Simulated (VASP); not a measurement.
# Ti2Cd in VASP: further runs

Ti2Cd is run at these levels: PBEsol; tasks: single point.

All numbers are computed with VASP 6.6.1; they aren't measurements. Logs are shortened: lines on timing, memory, paths and dates and some standing lists are left out, and cuts for length are marked.

## 1. The cell of the first run

The structure is monoclinic, space group C2/m (No. 12). Conventional cell: a = 13.530 Å, b = 2.820 Å, c = 2.820 Å, α = 90.00°, β = 100.88°, γ = 90.00°. Within 3.7 Å of Ti (site symmetry m) lie 8 Ti at 2.78 to 2.82 Å and 4 Cd at 3.05 to 3.10 Å. Within 3.7 Å of Cd (site symmetry 2/m) lie 4 Cd at 2.82 Å and 8 Ti at 3.05 to 3.10 Å.

## 2. Single point, PBEsol (shear of c along a, cell held: +2.0 %, then relaxed in part)

INCAR reads:

```
SYSTEM = Ti2Cd
PREC     = Accurate       ! precision mode
ENCUT    = 520            ! plane-wave cutoff, eV
EDIFF    = 1E-6           ! SCF threshold, eV
ISMEAR   = 0              ! smearing method
SIGMA    = 0.1            ! smearing width, eV
LREAL    = .False.        ! projectors in reciprocal space
LASPH    = .True.         ! aspherical terms in the spheres
NELM     = 100            ! most SCF steps
ALGO     = Normal         ! electronic algorithm
ISIF     = 2              ! what is computed and relaxed
LWAVE    = .False.        ! write WAVECAR
LCHARG   = .False.        ! write CHGCAR
GGA      = PS             ! functional
NBANDS   = 45             ! bands
```

KPOINTS reads:

```
Automatic mesh
0
Gamma
  12 12 4
  0 0 0
```

POSCAR reads:

```
Ti2Cd
1.0
    2.8197321168      0.0000000000      0.0000000000
    0.0000000000      2.8197321168      0.0000000000
    0.2657417755      0.0000000000     13.2870887762
Ti Cd
4 2
Direct
   -0.0020144916      0.0000000000      0.3234919464
    0.5020144916      0.5000000000      0.1765080536
    0.4979855084      0.5000000000      0.8234919464
    0.0020144916      0.0000000000      0.6765080536
    0.0000000000      0.0000000000      0.0000000000
    0.5000000000      0.5000000000      0.5000000000
```

Potentials or basis: VASP PAW PBE potentials, release 64 (Ti_sv, Cd).

The run is started by

```bash
> cat potpaw_PBE.64/Ti_sv/POTCAR potpaw_PBE.64/Cd/POTCAR > POTCAR
> mpirun -np 1 vasp_std > vasp.out
```

OUTCAR:

```text
SYSTEM = Ti2Cd
   PREC = Accurate
   ENCUT = 520
   EDIFF = 1E-6
   ISMEAR = 0
   LREAL = .False.
   LASPH = .True.
   NELM = 100
   ISIF = 2
   GGA = PS

 ion  position               nearest neighbor table
   1  0.998  0.000  0.323-   2 2.78   2 2.78   2 2.81   2 2.81   6 3.05   6 3.05   6 3.10   6 3.10

   2  0.502  0.500  0.177-   1 2.78   1 2.78   1 2.81   1 2.81   5 3.05   5 3.05   5 3.10   5 3.10

   3  0.498  0.500  0.823-   4 2.78   4 2.78   4 2.81   4 2.81   5 3.05   5 3.05   5 3.10   5 3.10

   4  0.002  0.000  0.677-   3 2.78   3 2.78   3 2.81   3 2.81   6 3.05   6 3.05   6 3.10   6 3.10

   5  0.000  0.000  0.000-   2 3.05   3 3.05   2 3.05   3 3.05   2 3.10   2 3.10   3 3.10   3 3.10

   6  0.500  0.500  0.500-   1 3.05   4 3.05   1 3.05   4 3.05   4 3.10   4 3.10   1 3.10   1 3.10

  LATTYP: Found a simple monoclinic cell.
 ALAT       =     2.8197321168
 B/A-ratio  =     1.0000000000
 C/A-ratio  =     4.7131235797
 COS(beta)  =    -0.0199960012

  Lattice vectors:

 A1 = (   2.8197321168,   0.0000000000,   0.0000000000)
 A2 = (   0.0000000000,  -2.8197321168,   0.0000000000)
 A3 = (  -0.2657417755,   0.0000000000, -13.2870887762)

Analysis of symmetry for initial positions (statically):
=====================================================================
 Subroutine PRICEL returns following result:

  LATTYP: Found a base centered monoclinic cell.
 ALAT       =    13.5303213122
 B/A-ratio  =     0.2084009723
 C/A-ratio  =     0.2084009723
 COS(beta)  =    -0.1887605093

  Lattice vectors:

 A1 = (  -1.2769951707,   1.4098660584,   6.6435443881)
 A2 = (  -1.2769951707,  -1.4098660584,   6.6435443881)
 A3 = (   2.8197321168,  -0.0000000000,  -0.0000000000)

   2 primitive cells build up your supercell.

 Routine SETGRP: Setting up the symmetry group for a
 simple monoclinic supercell.

 Subroutine GETGRP returns: Found  4 space group operations
 (whereof  4 operations were pure point group operations)
 out of a pool of  4 trial point group operations.

The static configuration has the point symmetry C_2h.

Analysis of symmetry for dynamics (positions and initial velocities):
=====================================================================
 Subroutine PRICEL returns following result:

  LATTYP: Found a base centered monoclinic cell.
 ALAT       =    13.5303213122
 B/A-ratio  =     0.2084009723
 C/A-ratio  =     0.2084009723
[... 108 lines left out ...]
   NGXF,Y,Z  is equivalent  to a cutoff of  28.30, 28.30, 25.02 a.u.
 SYSTEM =  Ti2Cd
   PREC   = accura    normal or accurate (medium, high low for compatibility)
   ISTART =      0    job   : 0-new  1-cont  2-samecut
   ICHARG =      2    charge: 1-file 2-atom 10-const
   ISPIN  =      1    spin polarized calculation?
   LNONCOLLINEAR =      F non collinear calculations
   LSORBIT =      F    spin-orbit coupling
   LASPH  =      T    aspherical Exc in radial PAW
   ENCUT  =  520.0 eV  38.22 Ry    6.18 a.u.   5.24  5.24 24.71*2*pi/ulx,y,z
   NELM   =    100;   NELMIN=  2; NELMDL= -5     # of ELM steps
   EDIFF  = 0.1E-05   stopping-criterion for ELM
   LREAL  =      F    real-space projection
[... 7 lines left out ...]
   TEBEG  =    0.0;   TEEND  =   0.0 temperature during run
   PSTRESS=    0.0 pullay stress
   NELECT =      72.0000    total number of electrons
   NUPDOWN=      -1.0000    fix difference up-down
   EMIN   =  10.00;   EMAX   =-10.00  energy-range for DOS
   EFERMI =   0.00;   METHOD = LEGACY
   ISMEAR =     0;   SIGMA  =   0.10  broadening in eV -4-tet -1-fermi 0-gaus
   EFERMI_NEDOS =   21; number of points for ismear=-14 and -15
   IALGO  =     38    algorithm
   IMIX   =      4    mixing-type and parameters
     AMIX     =   0.40;   BMIX     =  1.00
     AMIX_MAG =   1.60;   BMIX_MAG =  1.00
  volume/ion in A,a.u.               =      17.61       118.82
  Fermi-wavevector in a.u.,A,eV,Ry     =   1.440690  2.722509 28.240077  2.075587
  Thomas-Fermi vector in A             =   2.559406
   LORBIT       =      0    0 simple, 1 ext, 2 COOP (PROOUT), +10 PAW based schemes
   GGA     = PS    functional components
   LHFCALC =     F    Hartree Fock is set to
   AEXX    =    0.0000 exact exchange contribution
   IVDW    =     0    specifies the selected vdW correction
   LEPSILON=     F    determine dielectric tensor
   LRPA    =     F    only Hartree local field effects (RPA)
 non-spin polarized calculation
 Gauss-broadening in eV      SIGMA  =   0.10
  energy-cutoff  :      520.00
  volume of cell :      105.64
 maximum number of plane-waves:      2876
 NGX is ok and might be reduce to    24
   NGX = 11   NGY = 11   NGZ = 49

 number of electron      72.0000005 magnetization

 Free energy of the ion-electron system (eV)
  ---------------------------------------------------
  ext. energy  EPLUGINS =         0.00000000
  ---------------------------------------------------
  free energy    TOTEN  =       -36.36300631 eV

  energy without entropy =      -36.34398902  energy(sigma->0) =      -36.35349766

 E-fermi :   6.5547     XC(G=0): -11.8107

 val. band max:        6.5532239407   @ k =   0.4167   0.0833   0.2500
 cond. band min:       6.5552982886   @ k =   0.0833   0.4167   0.2500
 fundamental gap:      0.0020743478
 Fermi energy:         6.5546890444

 k-point     1 :       0.0000    0.0000    0.0000
  band No.  band energies     occupation
      1     -50.0136      2.00000
      2     -50.0135      2.00000
      3     -49.8838      2.00000
      4     -49.8837      2.00000
      5     -26.5005      2.00000
      6     -26.4985      2.00000
[... 1141 lines left out ...]
     44       8.2203      0.00000
     45       8.3866      0.00000

 [... further k-points ...]
[... 5 lines left out ...]
  --------------------------------------------------------------------------------------
  -------------------------------------------------------------------------------------
  Total        0.1197754      0.1269824      0.0941277      0.0000000      0.0000000     -0.9468455
  in kB        1.8164881      1.9257889      1.4275202      0.0000000      0.0000000    -14.3596598
  external PRESSURE =       1.7232657 kB  Pullay stress =       0.0000000 kB

 VOLUME and BASIS-vectors are now :
 -----------------------------------------------------------------------------
  energy-cutoff  :      520.00
  volume of cell :      105.64
      direct lattice vectors                 reciprocal lattice vectors
     2.819732117  0.000000000  0.000000000     0.354643618  0.000000000 -0.007092872
     0.000000000  2.819732117  0.000000000     0.000000000  0.354643618  0.000000000
     0.265741775  0.000000000 13.287088776     0.000000000  0.000000000  0.075261031

 POSITION                                       TOTAL-FORCE (eV/Angst)
 -----------------------------------------------------------------------------------
      2.90002      0.00000      4.29827         0.000350     -0.000000     -0.025584
      1.46245      1.40987      2.34528        -0.000350     -0.000000      0.025584
      1.62302      1.40987     10.94181         0.000350     -0.000000     -0.025584
      0.18546      0.00000      8.98882        -0.000350     -0.000000      0.025584
      0.00000      0.00000      0.00000         0.000000     -0.000000      0.000000
      1.54274      1.40987      6.64354         0.000000      0.000000      0.000000
 -----------------------------------------------------------------------------------
    total drift:                                0.000000      0.000000      0.000000

  FREE ENERGIE OF THE ION-ELECTRON SYSTEM (eV)
  ---------------------------------------------------
  free  energy   TOTEN  =       -36.3630063103 eV

  energy  without entropy=      -36.3439890174  energy(sigma->0) =      -36.35349766
```

OSZICAR:

```text
N       E                     dE             d eps       ncg     rms          rms(c)
DAV:   1     0.960691768894E+03    0.96069E+03   -0.36757E+04 16700   0.194E+03
DAV:   2     0.719535856576E+02   -0.88874E+03   -0.86979E+03 16405   0.589E+02
DAV:   3    -0.297834408946E+02   -0.10174E+03   -0.98853E+02 24026   0.180E+02
DAV:   4    -0.415187594597E+02   -0.11735E+02   -0.11625E+02 24312   0.511E+01
DAV:   5    -0.421719504129E+02   -0.65319E+00   -0.65257E+00 23883   0.104E+01    0.188E+01
DAV:   6    -0.365667588042E+02    0.56052E+01   -0.18295E+01 20223   0.316E+01    0.687E+00
DAV:   7    -0.363406142237E+02    0.22614E+00   -0.30150E+00 20949   0.833E+00    0.387E+00
DAV:   8    -0.363651122931E+02   -0.24498E-01   -0.35193E-01 22862   0.511E+00    0.871E-01
DAV:   9    -0.363620811645E+02    0.30311E-02   -0.88198E-02 21833   0.193E+00    0.284E-01
DAV:  10    -0.363628168317E+02   -0.73567E-03   -0.99967E-03 24326   0.621E-01    0.110E-01
DAV:  11    -0.363630308866E+02   -0.21405E-03   -0.11334E-03 23971   0.185E-01    0.694E-02
DAV:  12    -0.363630101926E+02    0.20694E-04   -0.19835E-04 24292   0.688E-02    0.200E-02
DAV:  13    -0.363630062268E+02    0.39658E-05   -0.16554E-05 23278   0.430E-02    0.279E-03
DAV:  14    -0.363630063103E+02   -0.83535E-07   -0.24005E-06 14747   0.950E-03
   1 F= -.36363006E+02 E0= -.36353498E+02  d E =-.190173E-01
```

It took 9.4 min on 1 thread of Intel Xeon Platinum 8488C (Sapphire Rapids), shared host; peak memory 0.72 GiB.

What came out:

- Free energy: -36.3630 eV
- Pressure: 0.2 GPa
- Largest force: 0.026 eV/Å
- Band gap on the k mesh: zero (bands 36 and 37 overlap by 0.66 eV)

Forces in eV/Å, atoms in the order of the input:
```
Ti   0.000  0.000 -0.026
Ti   0.000  0.000  0.026
Ti   0.000  0.000 -0.026
Ti   0.000  0.000  0.026
Cd   0.000  0.000  0.000
Cd   0.000  0.000  0.000
```

Caveat: the cell differs from its parent crystal (shear of c along a, cell held: +2.0 %, then relaxed in part); the PAW data sets were made with another functional, which shifts forces and pressure a little.

## 3. Single point, PBEsol

INCAR reads:

```
ALGO = Normal
EDIFF = 1E-6
ENCUT = 520
GGA = PS
ISIF = 2
ISMEAR = 0
LASPH = True
LCHARG = False
LREAL = False
LWAVE = False
NBANDS = 45
NELM = 100
PREC = Accurate
SIGMA = 0.1
```

KPOINTS reads:

```
k-points
0
Gamma
  12 12 4
```

POSCAR reads:

```
Ti2Cd
1.0
    2.8197321168      0.0000000000      0.0000000000
    0.0000000000      2.8197321168      0.0000000000
    0.0000000000      0.0000000000     13.2870887762
Ti Cd
4 2
Direct
    0.0000000000      0.0000000000      0.3234844570
    0.5000000000      0.5000000000      0.1765155430
    0.5000000000      0.5000000000      0.8234844570
    0.0000000000      0.0000000000      0.6765155430
    0.0000000000      0.0000000000      0.0000000000
    0.5000000000      0.5000000000      0.5000000000
```

Potentials or basis: VASP PAW PBE potentials, release 64 (Ti_sv, Cd).

The run is started by

```bash
> cat potpaw_PBE.64/Ti_sv/POTCAR potpaw_PBE.64/Cd/POTCAR > POTCAR
> mpirun -np 1 vasp_std > vasp.out
```

OUTCAR:

```text
EDIFF = 1E-6
   ENCUT = 520
   GGA = PS
   ISIF = 2
   ISMEAR = 0
   LASPH = True
   LREAL = False
   NELM = 100
   PREC = Accurate

 ion  position               nearest neighbor table
   1  0.000  0.000  0.323-   2 2.79   2 2.79   2 2.79   2 2.79   6 3.08   6 3.08   6 3.08   6 3.08

   2  0.500  0.500  0.177-   1 2.79   1 2.79   1 2.79   1 2.79   5 3.08   5 3.08   5 3.08   5 3.08

[... 1382 lines left out ...]
  --------------------------------------------------------------------------------------
  -------------------------------------------------------------------------------------
  Total        0.1229873      0.1229873      0.0485378      0.0000000      0.0000000      0.0000000
  in kB        1.8651998      1.8651998      0.7361136      0.0000000      0.0000000      0.0000000
  external PRESSURE =       1.4888377 kB  Pullay stress =       0.0000000 kB

 VOLUME and BASIS-vectors are now :
 -----------------------------------------------------------------------------
  energy-cutoff  :      520.00
  volume of cell :      105.64
      direct lattice vectors                 reciprocal lattice vectors
     2.819732117  0.000000000  0.000000000     0.354643618  0.000000000  0.000000000
     0.000000000  2.819732117  0.000000000     0.000000000  0.354643618  0.000000000
     0.000000000  0.000000000 13.287088776     0.000000000  0.000000000  0.075261031

 POSITION                                       TOTAL-FORCE (eV/Angst)
 -----------------------------------------------------------------------------------
      0.00000      0.00000      4.29817         0.000000      0.000000     -0.022174
      1.40987      1.40987      2.34538         0.000000     -0.000000      0.022174
      1.40987      1.40987     10.94171         0.000000     -0.000000     -0.022174
      0.00000      0.00000      8.98892        -0.000000      0.000000      0.022174
      0.00000      0.00000      0.00000        -0.000000      0.000000      0.000000
      1.40987      1.40987      6.64354        -0.000000     -0.000000      0.000000
 -----------------------------------------------------------------------------------
    total drift:                                0.000000     -0.000000      0.000000

  FREE ENERGIE OF THE ION-ELECTRON SYSTEM (eV)
  ---------------------------------------------------
  free  energy   TOTEN  =       -36.3724656036 eV

  energy  without entropy=      -36.3535178302  energy(sigma->0) =      -36.36299172
```

stdout:

```text
POSCAR found type information on POSCAR TiCd
 POSCAR found :  2 types and       6 ions
 scaLAPACK will be used
 -----------------------------------------------------------------------------
|                                                                             |
|                                                                             |
|     You enforced a specific xc type in the INCAR file but a different       |
|     I HOPE YOU KNOW WHAT YOU ARE DOING!                                     |
|                                                                             |
 -----------------------------------------------------------------------------

 LDA part: xc-table for (Slater+PW92), standard interpolation
 POSCAR, INCAR and KPOINTS ok, starting setup
 FFT: planning ... GRIDC
 FFT: planning ... GRID_SOFT
 FFT: planning ... GRID
 WAVECAR not read
 entering main loop
```

Run time: 4.2 min. Hardware: 1 thread of Intel Xeon Platinum 8488C (Sapphire Rapids), shared host; peak memory 0.44 GiB.

Results:

```yaml
Free_energy: -36.3725 eV
Pressure: 0.1 GPa
Largest_force: 0.022 eV/Å
Band_gap_on_the_k_mesh: zero (bands 36 and 37 overlap by 0.66 eV)
```

Forces in eV/Å, atoms in the order of the input:
```
Ti   0.000  0.000 -0.022
Ti   0.000  0.000  0.022
Ti   0.000  0.000 -0.022
Ti   0.000  0.000  0.022
Cd   0.000  0.000  0.000
Cd   0.000  0.000  0.000
```

Stress tensor (GPa, compression positive):
```
0.19 0.00 0.00
0.00 0.19 0.00
0.00 0.00 0.07
```

Levels at points of the mesh, in eV from the Fermi level:
```tsv
k point	band 34	band 35	band 36	band 37	band 38	band 39
(0.00, 0.00, 0.00)	-1.49	-0.78	-0.02	0.01	0.11	1.39
(0.50, 0.00, 0.00)	-0.94	-0.81	-0.81	0.31	0.31	0.36
(0.50, 0.50, 0.00)	-1.02	-0.01	-0.01	1.77	1.77	1.88
(0.00, 0.00, 0.50)	-1.50	-0.39	-0.39	-0.01	-0.01	1.43
(0.50, 0.00, 0.50)	-1.44	-0.50	-0.50	0.31	0.31	0.36
(0.50, 0.50, 0.50)	-1.30	0.62	0.62	0.62	0.62	2.29
```

Caveat: the PAW data sets were made with another functional, which shifts forces and pressure a little.
